The aim is a mean absolute miss of 0.2 eV or less on the gaps of germanium and, where a level gives it, on the spin–orbit splitting of the valence band. That is enough to tell a method that opens the gap from one that loses it. It cannot settle whether Γ or L is the lowest valley, because the two measured gaps differ by only 0.141 eV. One rule is added: TB-mBJ without spin–orbit coupling, at either cell, may not end the climb even if it meets the target. The splitting is itself wanted, and the coupling lifts the valence top by about a third of it, 0.1 eV.

The measurements are from "Electronic and optical properties of Si$_{x}$Ge$_{1-x-y}$Sn$_{y}$ alloys lattice-matched to Ge" (2021, arXiv:2109.02782), where germanium served as the reference sample.

| quantity, as the paper describes it | measured | unit | conditions | method | source |
| --- | --- | --- | --- | --- | --- |
| gap: direct gap E0 (Gamma7c-Gamma8v) | 0.807 | eV | room temperature | photoreflectance; Ge reference | this paper |
| spin orbit splitting: valence band Delta0 at Gamma | 0.308 | eV | room temperature | photoreflectance; Ge reference | this paper |
| gap: indirect gap (L6c-Gamma8v), PL peak corrected for 27 meV phonon | 0.666 | eV | 293 K | photoluminescence; Ge reference substrate | this paper |

The direct gap is a band-to-band energy, since the exciton was fitted separately with a binding energy of 2 meV. The indirect gap is derived: the strongest luminescence peak is assigned to absorption of a 27 meV phonon, whose energy is subtracted. A caption in the supplement labels the uncorrected emission at 0.69 eV as that of the gap, but the main text takes the phonon assignment for germanium from earlier work and quotes 0.67 eV as the usual gap. Its warning that several peaks hinder the assignment concerns mainly the alloys. Laser heating was limited by using only the lowest-power spectra. None of the three values carries a stated error.

All runs use VASP 6.6.1 with static nuclei. The PBEsol cell has a = 5.674 Å, 0.3 % longer than the room-temperature 5.657 Å. Its relaxation carries a warning: the cell is metallic on the mesh at PBEsol, but ran with a mesh and narrow smearing chosen for a semiconductor. The small difference between the free energy and the energy extrapolated to zero smearing does not bound the resulting error. Zone-centre optical modes would probably be softened by up to a few per cent, though none is used here. The computed optical spectrum is spiky on its mesh, so the gaps are read from levels, not peaks.

**LDA at the PBEsol cell** is a start of under two CPU minutes, expected to give gaps that are too small. It gives 0.00 eV at Γ and 0.039 eV to L, a mean miss of 0.72 eV. The zero is a floor: once the s-like conduction level sinks below the threefold valence top, the highest filled and lowest empty levels belong to the same set. Gradient corrections should help a little.

**PBE at the PBEsol cell** raises the L gap to 0.16 eV but leaves zero at Γ, for a mean miss of 0.66 eV. The Γ level is sensitive to volume, so the next rung removes the stretch of the cell.

**PBE at the measured cell** is printed in full.

The input:

```
=== INCAR ===
SYSTEM = Ge
ALGO = Normal
EDIFF = 1E-7
ENCUT = 520
GGA = PE
ISIF = 2
ISMEAR = 0
KPAR = 2
LASPH = .TRUE.
LCHARG = .FALSE.
LREAL = .FALSE.
LWAVE = .FALSE.
NELM = 80
PREC = Accurate
SIGMA = 0.03
=== KPOINTS ===
k-points
0
G
  10 10 10
  0 0 0
=== KPOINTS_OPT ===
explicit points
101
Reciprocal
 0.0000000000  0.0000000000  0.0000000000 1
 0.0555555556  0.0000000000  0.0555555556 1
 0.1111111111  0.0000000000  0.1111111111 1
 0.1666666667  0.0000000000  0.1666666667 1
 0.2222222222  0.0000000000  0.2222222222 1
 0.2777777778  0.0000000000  0.2777777778 1
[...]
=== POSCAR ===
Ge
1.0
    0.0000000000      2.8289100000      2.8289100000
    2.8289100000      0.0000000000      2.8289100000
    2.8289100000      2.8289100000      0.0000000000
Ge
2
Direct
    0.0000000000      0.0000000000      0.0000000000
    0.2500000000      0.2500000000      0.2500000000
=== PAW datasets ===
Ge_d (PBE set)
```

Command:

```
mpirun -np 2 vasp_std > vasp.out
```

What it prints ([...] marks what is left out):

```
--- OSZICAR ---
N       E                     dE             d eps       ncg     rms          rms(c)
[...]
DAV:  11    -0.900661676549E+01   -0.14975E-05   -0.76504E-06  2174   0.541E-02    0.120E-03
DAV:  12    -0.900661673045E+01    0.35039E-07   -0.23235E-07  1308   0.972E-03
   1 F= -.90066167E+01 E0= -.90065968E+01  d E =-.399113E-04
--- OUTCAR ---
 The point group associated with its full space group is O_h .
 Subroutine INISYM returns: Found 48 space group operations
 Found     47 irreducible k-points:
   k-points           NKPTS =     47   k-points in BZ     NKDIM =     47   number of bands    NBANDS=     18
[...]
 Fermi energy:         5.0183188462
[...]
 val. band max:        4.9926307460   @ k =   0.0000   0.0000   0.0000
 cond. band min:       5.0271389955   @ k =   0.0000   0.0000   0.0000
 fundamental gap:      0.0345082495
[...]
[levels in eV at the symmetry points, from vasprun.xml: the highest filled | the lowest empty]
  Γ    -7.7794   4.9926   4.9926   4.9926  |   5.0271   7.5471   7.5471
  K    -4.3640  -3.3018   0.6608   2.3597  |   6.1547   9.0824  12.2104
  L    -5.6902  -2.6037   3.5875   3.5875  |   5.1773   8.7416   8.7416
  U    -4.3640  -3.3018   0.6608   2.3597  |   6.1547   9.0824  12.2104
  W    -3.7954  -3.7954   1.0907   1.0907  |   9.3201   9.3202   9.7154
  X    -3.8931  -3.8931   1.9195   1.9195  |   5.7471   5.7471  14.5103
  valence top 4.9926, conduction bottom 5.0271 over the mesh and all further points
```

The run used 19 s of wall time (37 s of CPU time) on 2 MPI ranks of Intel Xeon 6975P-C (Granite Rapids), shared host; peak memory 0.19 GiB.

`GGA = PE` sets the functional, and the last electronic step changes the energy by less than the `EDIFF` limit. In the Γ line, the gap runs from the threefold level at 4.9926 eV to the single level at 5.0271 eV. This opening is hardly wider than the 0.03 eV smearing, but no smearing error of that size matters beside a miss of 0.77 eV. The mean miss is 0.63 eV, so geometry is not the main fault.

**PBE+SOC at the PBEsol cell** should add the missing splitting, not widen the gap. The L gap falls to 0.062 eV, Γ stays at zero, and the mean miss of the gaps grows to 0.71 eV. The splitting itself comes out well: the split-off level lies 0.29 eV below the valence top, against the measured 0.308 eV. It is left out of the table below because the sunken s-like level lies between the two, 0.14 eV below the top. The gaps are what fails. A better treatment of exchange is needed.

**r2SCAN at the PBEsol cell** gives 0.32 and 0.41 eV. Its mean miss of 0.37 eV is still too large, and spin–orbit coupling would lower both gaps further. The next rung is a potential built to give gaps, which has no energy functional of its own and must borrow its cell.

**TB-mBJ at the PBEsol cell** gives 0.68 and 0.69 eV, a mean miss of 0.08 eV. The target is met, but the rule applies. **TB-mBJ at the measured cell** gives 0.75 and 0.71 eV, with a mean miss of 0.05 eV, and now puts L below Γ. The rule applies again, and coupling is the remaining step.

**TB-mBJ+SOC at the PBEsol cell** starts from a PBE calculation with `LSORBIT = T` and then switches to `METAGGA = MBJ`.

The input, as changes against the previous one (- removed, + added):

```diff
-INCAR: ALGO = Normal
-INCAR: EDIFF = 1E-7
-INCAR: ENCUT = 520
-INCAR: GGA = PE
-INCAR: ISIF = 2
-INCAR: ISMEAR = 0
-INCAR: KPAR = 2
-INCAR: LASPH = T
-INCAR: LCHARG = F
-INCAR: LREAL = F
-INCAR: LWAVE = F
-INCAR: NELM = 80
-INCAR: PREC = Accurate
-INCAR: SIGMA = 0.03
+INCAR.step1: ALGO = Normal
+INCAR.step1: EDIFF = 1E-5
+INCAR.step1: ENCUT = 520
+INCAR.step1: GGA = PE
+INCAR.step1: GGA_COMPAT = F
+INCAR.step1: ISIF = 2
+INCAR.step1: ISMEAR = 0
+INCAR.step1: KPAR = 4
+INCAR.step1: LASPH = T
+INCAR.step1: LCHARG = F
+INCAR.step1: LORBIT = 11
+INCAR.step1: LREAL = F
+INCAR.step1: LSORBIT = T
+INCAR.step1: LWAVE = T
+INCAR.step1: MAGMOM = 0 0 0 0 0 0
+INCAR.step1: NBANDS = 40
+INCAR.step1: NELM = 80
+INCAR.step1: PREC = Accurate
+INCAR.step1: SIGMA = 0.03
+INCAR.step2: ALGO = Normal
+INCAR.step2: EDIFF = 1E-6
+INCAR.step2: ENCUT = 520
+INCAR.step2: GGA_COMPAT = F
+INCAR.step2: ISIF = 2
+INCAR.step2: ISMEAR = 0
+INCAR.step2: ISTART = 1
+INCAR.step2: KPAR = 4
+INCAR.step2: LASPH = T
+INCAR.step2: LCHARG = F
+INCAR.step2: LORBIT = 11
+INCAR.step2: LREAL = F
+INCAR.step2: LSORBIT = T
+INCAR.step2: LWAVE = F
+INCAR.step2: MAGMOM = 0 0 0 0 0 0
+INCAR.step2: METAGGA = MBJ
+INCAR.step2: NBANDS = 40
+INCAR.step2: NELM = 80
+INCAR.step2: PREC = Accurate
+INCAR.step2: SIGMA = 0.03
-KPOINTS_OPT: 101
+KPOINTS_OPT: 202
-POSCAR: 0.00000 2.82891 2.82891
-POSCAR: 2.82891 0.00000 2.82891
-POSCAR: 2.82891 2.82891 0.00000
+POSCAR: 0.00000 2.83700 2.83700
+POSCAR: 2.83700 0.00000 2.83700
+POSCAR: 2.83700 2.83700 0.00000
+PAW: [the cell comes from an earlier relaxation]
```

Command:

```
cp INCAR.step1 INCAR
mpirun -np 4 vasp_ncl > vasp.out
cp INCAR.step2 INCAR
mpirun -np 4 vasp_ncl > vasp.out
```

Printed output ([...] marks what is left out):

```
--- OUTCAR ---
 The point group associated with its full space group is O_h .
 Subroutine INISYM returns: Found 48 space group operations
 Found     47 irreducible k-points:
[...]
 Fermi energy:         5.1949660601
[...]
 val. band max:        5.0164386799   @ k =   0.0000   0.0000   0.0000
 cond. band min:       5.6059364279   @ k =   0.0000   0.0000   0.0000
 fundamental gap:      0.5894977480
[...]
 magnetization (x)
# of ion       s       p       d       tot
    1        0.000   0.000  -0.000   0.000
    2        0.000   0.000  -0.000   0.000
tot          0.000   0.000  -0.000   0.000
[...]
[levels in eV at the symmetry points, from vasprun.xml: the highest filled | the lowest empty]
  Γ     4.7426   4.7426   5.0164   5.0164   5.0164   5.0164  |   5.6059   5.6059   7.6089   7.6089
  K    -3.1498  -3.1498   0.8193   0.8193   2.3958   2.3958  |   6.5484   6.5484   9.3788   9.3788
  L    -2.4108  -2.4108   3.4842   3.4842   3.6580   3.6580  |   5.6156   5.6156   8.9091   8.9091
  U    -3.1498  -3.1498   0.8193   0.8193   2.3958   2.3958  |   6.5484   6.5484   9.3788   9.3788
  W    -3.6408  -3.6408   1.1932   1.1932   1.2649   1.2649  |   9.5480   9.5480   9.6726   9.6726
  X    -3.7438  -3.7438   1.9676   1.9676   1.9676   1.9676  |   6.1598   6.1598   6.1598   6.1598
  valence top 5.0164, conduction bottom 5.6059 over the mesh and all further points
```

It took 3.9 min of wall time (15 min of CPU time) on 4 MPI ranks of AMD EPYC 9R14 (Zen 4), shared host; peak memory 0.42 GiB.

The Γ line holds the splitting, between 4.7426 eV (twofold) and 5.0164 eV (fourfold), and the direct gap, up to 5.6059 eV. The L valley lies at 5.6156 eV. The mean miss is 0.11 eV over all three quantities and 0.14 eV over the gaps alone, so the climb ends here.

| quantity | level | computed | measured | computed − measured | CPU time in min (processor) |
| --- | --- | --- | --- | --- | --- |
| Direct gap E0 at Γ (eV) | LDA at the PBEsol cell | 0.00 | 0.807 | −0.81 (−100.0 %) | 1.5 (EPYC 9R14) |
|  | PBE at the PBEsol cell | 0.00 |  | −0.81 (−100.0 %) | 1.6 (EPYC 9R14) |
|  | PBE at the measured (start) cell | 0.034 |  | −0.77 (−95.7 %) | 0.62 (Xeon 6975P) |
|  | PBE+SOC at the PBEsol cell | 0.00 |  | −0.81 (−100.0 %) | 7 (EPYC 9R14) |
|  | r2SCAN at the PBEsol cell | 0.32 |  | −0.49 (−60.2 %) | 7.8 (EPYC 9R14) |
|  | TB-mBJ at the PBEsol cell | 0.68 |  | −0.13 (−16.3 %) | 3 (EPYC 9R14) |
|  | TB-mBJ at the measured (start) cell | 0.75 |  | −0.052 (−6.4 %) | 1.5 (Xeon 6975P) |
|  | TB-mBJ+SOC at the PBEsol cell | 0.59 |  | −0.22 (−27.0 %) | 15 (EPYC 9R14) |
| Spin-orbit splitting Δ0 at Γ (eV) | TB-mBJ+SOC at the PBEsol cell | 0.27 | 0.308 | −0.034 (−11.1 %) | 15 (EPYC 9R14) |
| Indirect gap Γ to L (eV) | LDA at the PBEsol cell | 0.039 | 0.666 | −0.63 (−94.1 %) | 1.5 (EPYC 9R14) |
|  | PBE at the PBEsol cell | 0.16 |  | −0.51 (−76.2 %) | 1.6 (EPYC 9R14) |
|  | PBE at the measured (start) cell | 0.18 |  | −0.48 (−72.3 %) | 0.62 (Xeon 6975P) |
|  | PBE+SOC at the PBEsol cell | 0.062 |  | −0.60 (−90.7 %) | 7 (EPYC 9R14) |
|  | r2SCAN at the PBEsol cell | 0.41 |  | −0.25 (−37.7 %) | 7.8 (EPYC 9R14) |
|  | TB-mBJ at the PBEsol cell | 0.69 |  | +0.024 (+3.6 %) | 3 (EPYC 9R14) |
|  | TB-mBJ at the measured (start) cell | 0.71 |  | +0.049 (+7.3 %) | 1.5 (Xeon 6975P) |
|  | TB-mBJ+SOC at the PBEsol cell | 0.60 |  | −0.067 (−10.0 %) | 15 (EPYC 9R14) |

The agreement is only partly earned. Coupling lowers both gaps by 0.09 eV, as a third of the computed splitting requires, and so exposes in full a shortfall at Γ that its absence had partly hidden. Temperature hides more. The low-temperature gaps, recalled as roughly 0.89 and 0.74 eV, are the fairer partners for static nuclei, and against them the mean miss of the gaps alone is about 0.22 eV, which is over the target. Only when the small miss of the splitting is averaged in does the mean fall to about 0.16 eV and pass. Zero-point motion lowers even the low-temperature gaps by a few hundredths of an eV (recalled), so the static targets lie higher still and that pass is narrower than it looks. Taking 0.69 eV as the measured indirect gap would also enlarge the miss at L, while the paper's luminescence peak near 0.78 eV, assigned to direct recombination, would trim the one at Γ.

The valley order is wrong as well: Γ lies 0.01 eV below L. The paper's own TB-mBJ calculation with spin–orbit coupling, on an LDA-relaxed cell of 5.647 Å, finds L lowest. The longer PBEsol cell is the likely reason, since the two TB-mBJ runs without coupling change order in the same way between the cells. The paper's tight-binding gaps cannot check the size of the direct gap, having been shifted to match the measured one, but the same shift was applied to all of them and so leaves their order, also with L lowest, untouched.

| quantity | unit | measured | TB-mBJ+SOC at the measured (start) cell: value, miss | HSE06 at the PBEsol cell, 8×8×8 mesh: value, miss | HSE06+SOC at the PBEsol cell, 4×4×4 mesh: value, miss | PBE0 at the PBEsol cell, 8×8×8 mesh: value, miss |
| --- | --- | --- | --- | --- | --- | --- |
| Direct gap E0 at Γ | eV | 0.807 | 0.67, −0.14 (−17.2 %) | 0.79, −0.022 (−2.7 %) | 0.79, −0.013 (−1.7 %) | 1.31, +0.50 (+61.9 %) |
| Spin-orbit splitting Δ0 at Γ | eV | 0.308 | 0.28, −0.033 (−10.6 %) | – | 0.31, 0.000 | – |
| Indirect gap Γ to L | eV | 0.666 | 0.62, −0.043 (−6.4 %) | 0.78, +0.11 (+17.2 %) | 0.77, +0.099 (+14.9 %) | 1.34, +0.68 (+101.6 %) |
| CPU time of the runs behind the values | min |  | 9.6 (Xeon 6975P) | 310 (EPYC 9R45) | 79 (Xeon 8559C) | 310 (EPYC 9R45) |

TB-mBJ+SOC at the measured cell restores the order and cuts the direct miss to −0.14 eV. The splitting barely moves, so its shortfall does not come from the cell.

HSE06 without coupling lacks the splitting and puts the two valleys almost level. HSE06+SOC seems to match both the direct gap and the splitting, though its L gap is 0.099 eV too wide. It ran on a 4×4×4 mesh against 8×8×8 without coupling, so the difference between the two HSE06 runs is not the spin–orbit shift alone; the levels of the climb all used a finer 10×10×10 mesh. Coupling should have lowered the direct gap by about 0.1 eV, yet it rose slightly. The coarse mesh probably supplies the difference: without coupling, the direct gap of HSE06 already rises from 0.785 eV on the 8×8×8 mesh to 0.807 eV on a 6×6×6 one. That makes the match at Γ a lucky one. Against the recalled low-temperature gaps the picture also turns: the direct gap is then about 0.1 eV too small, and the L gap only about 0.03 eV too wide.

PBE0, also without the splitting, overshoots by 0.50 and 0.68 eV. Coupling and thermal lowering together would remove roughly 0.2 eV of that, leaving both gaps well too wide.
